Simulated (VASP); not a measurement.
# Hf6TiO16 (a cell with a defect) in VASP: notebook, part 2 of 2

VASP 6.6.1. Earlier steps stand in the parts before.

### 3 Single point, PBE

INCAR

```
PREC     = Accurate       # precision mode
ENCUT    = 520            # plane-wave cutoff, eV
EDIFF    = 1E-6           # SCF threshold, eV
ISMEAR   = -1             # smearing method
SIGMA    = 0.01           # smearing width, eV
LREAL    = F              # projectors in reciprocal space
LASPH    = T              # aspherical terms in the spheres
NELM     = 120            # most SCF steps
ALGO     = Normal         # electronic algorithm
ISIF     = 2              # what is computed and relaxed
LWAVE    = F              # write WAVECAR
LCHARG   = T              # write CHGCAR
GGA      = PE             # functional
LELF     = T              # ELF
LVHAR    = T            
NELECT   = 172.0        
NBANDS   = 101            # bands
GGA_COMPAT= F
```

KPOINTS

```
Automatic mesh
0
Gamma
  1 1 1
```

POSCAR

```
Hf6TiO16
1.0
   -0.8929106200      5.2124939800      5.2775973300
    4.2687115500      0.0000000000      5.2725637200
    5.1616221700      5.2124939800     -0.0050336100
Hf Ti O
6 1 16
Direct
    0.4515777676      0.2606676353      0.0267532681
    0.9198917679      0.7834081674      0.5053217097
    0.0255891625      0.7734076522      0.9327495123
    0.0594193646      0.2382010126      0.4823955713
    0.5574619086      0.7306378367      0.9735077753
    0.9920515712      0.2258873577      0.0476627502
    0.4699051992      0.3133677730      0.4801923172
    0.0869021470      0.8722250364      0.6139853155
    0.6843017124      0.3314369239      0.0318451193
    0.1066501308      0.4153132603      0.1301114409
    0.6136847209      0.9433389425      0.6444957175
    0.3476146914      0.6502151201      0.9315063566
    0.8788483263      0.1638876094      0.3662052979
    0.3911683093      0.1436618302      0.3507651169
    0.9012470878      0.5845304590      0.8651329967
    0.3033698415      0.0059110555      0.0731584283
    0.8241028374      0.5136560131      0.5491843796
    0.0784111216      0.1117249310      0.7945623729
    0.5550029001      0.5591754583      0.2860390443
    0.1920399406      0.4891458272      0.4698716303
    0.7007753932      0.9612332064      0.9661054841
    0.4186570291      0.3478145528      0.7279465863
    0.9511731475      0.8726915251      0.1936618148
```

Potentials or basis: VASP PAW PBE potentials, release 64 (Hf_pv, Ti_sv, O).

Launch:

```sh
$ cat potpaw_PBE.64/Hf_pv/POTCAR potpaw_PBE.64/Ti_sv/POTCAR potpaw_PBE.64/O/POTCAR > POTCAR
$ mpirun -np 1 vasp_gam > vasp.out
```

OUTCAR:

```text
PREC = Accurate
   ENCUT = 520
   EDIFF = 1E-6
   ISMEAR = -1
   LREAL = F
   LASPH = T
   NELM = 120
   ISIF = 2
   GGA = PE
   NELECT = 172.0

 ion  position               nearest neighbor table
   1  0.452  0.261  0.027-   9 2.03  14 2.07  21 2.08  22 2.09  10 2.20  12 2.22  16 2.30   4 3.42
                             3 3.45   5 3.46   5 3.46   6 3.49
   2  0.920  0.783  0.505-  23 2.03  11 2.04  20 2.09  17 2.12   8 2.12  13 2.23  15 2.35   5 3.38
                             4 3.40   6 3.42   3 3.50   4 3.62
[... 345 lines left out ...]
  Total       30.1390171     29.3312702     25.8826457     -0.6096947      1.0556944     -2.6086700
  in kB      170.0643583    165.5065133    146.0470827     -3.4403028      5.9569291    -14.7198495
  external PRESSURE =     160.5393181 kB  Pullay stress =       0.0000000 kB

 VOLUME and BASIS-vectors are now :
 -----------------------------------------------------------------------------
  energy-cutoff  :      520.00
  volume of cell :      283.94
      direct lattice vectors                 reciprocal lattice vectors
    -0.892910620  5.212493980  5.277597330    -0.096792351  0.095923372  0.078363895
     4.268711550  0.000000000  5.272563720     0.096977163 -0.095923372  0.111147536
     5.161622170  5.212493980 -0.005033610     0.096792351  0.095923372 -0.078363895

 POSITION                                       TOTAL-FORCE (eV/Angst)
 -----------------------------------------------------------------------------------
      0.84759      2.49330      3.75750         0.014741      0.004609     -0.002480
      5.13104      7.42892      8.98284        -0.014487      0.006747     -0.018186
      8.09311      4.99533      4.20820         0.016020     -0.019714      0.038792
      3.45370      2.82421      1.56709         0.015253      0.023727      0.021273
      7.64600      7.98017      6.78949         0.020730      0.014288      0.013361
      0.32445      5.41950      6.42641         0.017492     -0.017124     -0.058302
[... 15 lines left out ...]
      4.86828      5.97666      4.03971         0.144550      0.158370     -0.026754
      3.87556      5.96745      9.62026        -0.011909      0.023693      0.024724
 -----------------------------------------------------------------------------------
    total drift:                                0.001954     -0.000418      0.001359

  FREE ENERGIE OF THE ION-ELECTRON SYSTEM (eV)
  ---------------------------------------------------
  free  energy   TOTEN  =      -205.1953696281 eV

  energy  without entropy=     -205.1953696281  energy(sigma->0) =     -205.19536963
```

Wall time 2.3 min (1 thread of Intel Xeon (Emerald Rapids), shared host); peak memory 0.38 GiB.

What came out:

* Free energy: -205.1954 eV
* Largest force: 0.216 eV/Å

Forces in eV/Å, atoms in the order of the input:
```
Hf   0.015  0.005 -0.002
Hf  -0.014  0.007 -0.018
Hf   0.016 -0.020  0.039
Hf   0.015  0.024  0.021
Hf   0.021  0.014  0.013
Hf   0.017 -0.017 -0.058
Ti  -0.096  0.017 -0.031
O    0.094 -0.031 -0.053
O   -0.002 -0.005  0.007
O   -0.050 -0.005  0.014
O   -0.074  0.141 -0.023
O    0.021  0.036 -0.035
O   -0.113  0.049  0.060
O   -0.012 -0.157 -0.027
O    0.055  0.020 -0.015
O   -0.027 -0.043  0.038
O   -0.071  0.078  0.091
O    0.039 -0.034 -0.044
O   -0.063 -0.128  0.123
O    0.105 -0.142 -0.074
O   -0.008  0.010 -0.023
O    0.145  0.158 -0.027
O   -0.012  0.024  0.025
```

Levels at points of the mesh, in eV from the Fermi level:
```
           k point  band 84  band 85  band 86  band 87  band 88  band 89
(0.00, 0.00, 0.00)    -0.45    -0.41    -0.26     3.09     3.65     3.83
```

Caveat: the k points lie up to 1.11 Å⁻¹ apart, too coarse for converged energies, forces and pressures; the cell carries a net charge on a neutralising background, which shifts energy and pressure; the cell is charged against a uniform background, so pressure and absolute levels hang on convention; spin-orbit coupling is left out, which moves the levels of the heavy elements.

### 4 Single point, PBE

INCAR

```
SYSTEM = Hf6TiO16
  ALGO = Normal
  EDIFF = 1E-6
  ENCUT = 520
  GGA = PE
  GGA_COMPAT = .False.
  ISIF = 2
  ISMEAR = -1
  LASPH = .True.
  LCHARG = .False.
  LREAL = .False.
  LWAVE = .False.
  NBANDS = 101
  NELECT = 172.0
  NELM = 120
  PREC = Accurate
  SIGMA = 0.01
```

KPOINTS

```
k-points
0
Gamma
  1 1 1
  0 0 0
```

POSCAR

```
Hf6TiO16
1.0
   -0.8929106200      5.2124939800      5.2775973300
    4.2687115500      0.0000000000      5.2725637200
    5.1616221700      5.2124939800     -0.0050336100
Hf Ti O
6 1 16
Direct
    0.4515777909      0.2606676742      0.0267533130
    0.9198917916      0.7834081007      0.5053217489
    0.0255891686      0.7734075843      0.9327495880
    0.0594193229      0.2382009964      0.4823955954
    0.5574618849      0.7306379036      0.9735077489
    0.9920515532      0.2258873199      0.0476628370
    0.4699052101      0.3133677859      0.4801923860
    0.0869022171      0.8722249551      0.6139853070
    0.6843016997      0.3314369565      0.0318451226
    0.1066500527      0.4153133112      0.1301114677
    0.6136846573      0.9433389326      0.6444957886
    0.3476146812      0.6502150962      0.9315064123
    0.8788483939      0.1638875211      0.3662053222
    0.3911682864      0.1436617842      0.3507652323
    0.9012471135      0.5845305142      0.8651330560
    0.3033697680      0.0059111231      0.0731584366
    0.8241028775      0.5136560462      0.5491842721
    0.0784111562      0.1117249671      0.7945623220
    0.5550028955      0.5591754156      0.2860390350
    0.1920399204      0.4891458722      0.4698716354
    0.7007754614      0.9612331995      0.9661055045
    0.4186569475      0.3478145563      0.7279465829
    0.9511731268      0.8726915990      0.1936617686
```

Potentials or basis: VASP PAW PBE potentials, release 64 (Hf_pv, Ti_sv, O).

Launch:

```sh
$ cat potpaw_PBE.64/Hf_pv/POTCAR potpaw_PBE.64/Ti_sv/POTCAR potpaw_PBE.64/O/POTCAR > POTCAR
$ mpirun -np 1 vasp_gam > vasp.out
```

OUTCAR:

```text
SYSTEM = Hf6TiO16
   EDIFF = 1E-6
   ENCUT = 520
   GGA = PE
   ISIF = 2
   ISMEAR = -1
   LASPH = .True.
   LREAL = .False.
   NELECT = 172.0
   NELM = 120
   PREC = Accurate

 ion  position               nearest neighbor table
   1  0.452  0.261  0.027-   9 2.03  14 2.07  21 2.08  22 2.09  10 2.20  12 2.22  16 2.30   4 3.42
                             3 3.45   5 3.46   5 3.46   6 3.49
   2  0.920  0.783  0.505-  23 2.03  11 2.04  20 2.09  17 2.12   8 2.12  13 2.23  15 2.35   5 3.38
                             4 3.40   6 3.42   3 3.50   4 3.62
   3  0.026  0.773  0.933-   8 2.04  23 2.08  21 2.10  12 2.14  10 2.14  15 2.20  18 2.22   6 3.40
                             4 3.43   1 3.45   2 3.50   5 3.53   6 3.54
   4  0.059  0.238  0.482-  17 1.95  18 2.10  14 2.14   8 2.17  13 2.18  10 2.27  20 2.30   7 3.33
                             2 3.40   1 3.42   3 3.43   6 3.47   2 3.62
   5  0.557  0.731  0.974-  12 2.05  19 2.06  16 2.08  11 2.18  15 2.19  21 2.25   9 2.30   2 3.38
                             6 3.44   1 3.46   1 3.46   3 3.53
   6  0.992  0.226  0.048-  13 2.05  18 2.07   9 2.10  15 2.12  16 2.12  10 2.21  23 2.27   3 3.40
                             2 3.42   5 3.44   4 3.47   1 3.49   3 3.54
   7  0.470  0.313  0.480-  22 1.80  19 1.84  20 1.86  14 2.15  11 2.18   4 3.33
   8  0.087  0.872  0.614-   3 2.04   2 2.12   4 2.17
[... 233 lines left out ...]
      5     -27.5276      2.00000
      6     -27.4655      2.00000
[... 90 lines left out ...]
     97       7.8833      0.00000
     98       7.9185      0.00000
 [bands above 98 left out]

------------------------ aborting loop because EDIFF is reached ----------------------------------------

  FORCE on cell =-STRESS in cart. coord.  units (eV):
  Direction    XX          YY          ZZ          XY          YZ          ZX
  --------------------------------------------------------------------------------------
  -------------------------------------------------------------------------------------
  Total       30.1390264     29.3312700     25.8826514     -0.6096956      1.0557082     -2.6086583
  in kB      170.0644103    165.5065123    146.0471150     -3.4403078      5.9570071    -14.7197830
  external PRESSURE =     160.5393459 kB  Pullay stress =       0.0000000 kB

 VOLUME and BASIS-vectors are now :
 -----------------------------------------------------------------------------
  energy-cutoff  :      520.00
  volume of cell :      283.94
      direct lattice vectors                 reciprocal lattice vectors
    -0.892910620  5.212493980  5.277597330    -0.096792351  0.095923372  0.078363895
     4.268711550  0.000000000  5.272563720     0.096977163 -0.095923372  0.111147536
     5.161622170  5.212493980 -0.005033610     0.096792351  0.095923372 -0.078363895

 POSITION                                       TOTAL-FORCE (eV/Angst)
 -----------------------------------------------------------------------------------
      0.84759      2.49330      3.75750         0.014742      0.004608     -0.002491
      5.13104      7.42892      8.98284        -0.014486      0.006745     -0.018182
      8.09311      4.99533      4.20819         0.016016     -0.019724      0.038802
      3.45370      2.82421      1.56709         0.015247      0.023737      0.021276
      7.64600      7.98017      6.78949         0.020733      0.014291      0.013362
      0.32445      5.41950      6.42641         0.017484     -0.017132     -0.058295
[... 15 lines left out ...]
      4.86828      5.97666      4.03971         0.144562      0.158384     -0.026750
      3.87557      5.96745      9.62026        -0.011904      0.023700      0.024721
 -----------------------------------------------------------------------------------
    total drift:                                0.001954     -0.000418      0.001359

  FREE ENERGIE OF THE ION-ELECTRON SYSTEM (eV)
  ---------------------------------------------------
  free  energy   TOTEN  =      -205.1953695336 eV

  energy  without entropy=     -205.1953695336  energy(sigma->0) =     -205.19536953
```

Run time: 2 min. Hardware: 1 thread of Intel Xeon 8481C, shared host; peak memory 0.37 GiB.

Results:

* Free energy: -205.1954 eV
* Largest force: 0.216 eV/Å

Forces in eV/Å, atoms in the order of the input:
```
Hf   0.015  0.005 -0.002
Hf  -0.014  0.007 -0.018
Hf   0.016 -0.020  0.039
Hf   0.015  0.024  0.021
Hf   0.021  0.014  0.013
Hf   0.017 -0.017 -0.058
Ti  -0.096  0.017 -0.031
O    0.094 -0.031 -0.053
O   -0.002 -0.005  0.007
O   -0.050 -0.005  0.014
O   -0.074  0.141 -0.023
O    0.021  0.036 -0.035
O   -0.113  0.049  0.060
O   -0.012 -0.157 -0.027
O    0.055  0.020 -0.015
O   -0.027 -0.043  0.038
O   -0.071  0.078  0.091
O    0.039 -0.034 -0.044
O   -0.063 -0.128  0.123
O    0.105 -0.142 -0.074
O   -0.008  0.010 -0.023
O    0.145  0.158 -0.027
O   -0.012  0.024  0.025
```

Caveat: the k points lie up to 1.11 Å⁻¹ apart, too coarse for converged energies, forces and pressures; the cell carries a net charge on a neutralising background, which shifts energy and pressure; the cell is charged against a uniform background, so pressure and absolute levels hang on convention; spin-orbit coupling is left out, which moves the levels of the heavy elements.
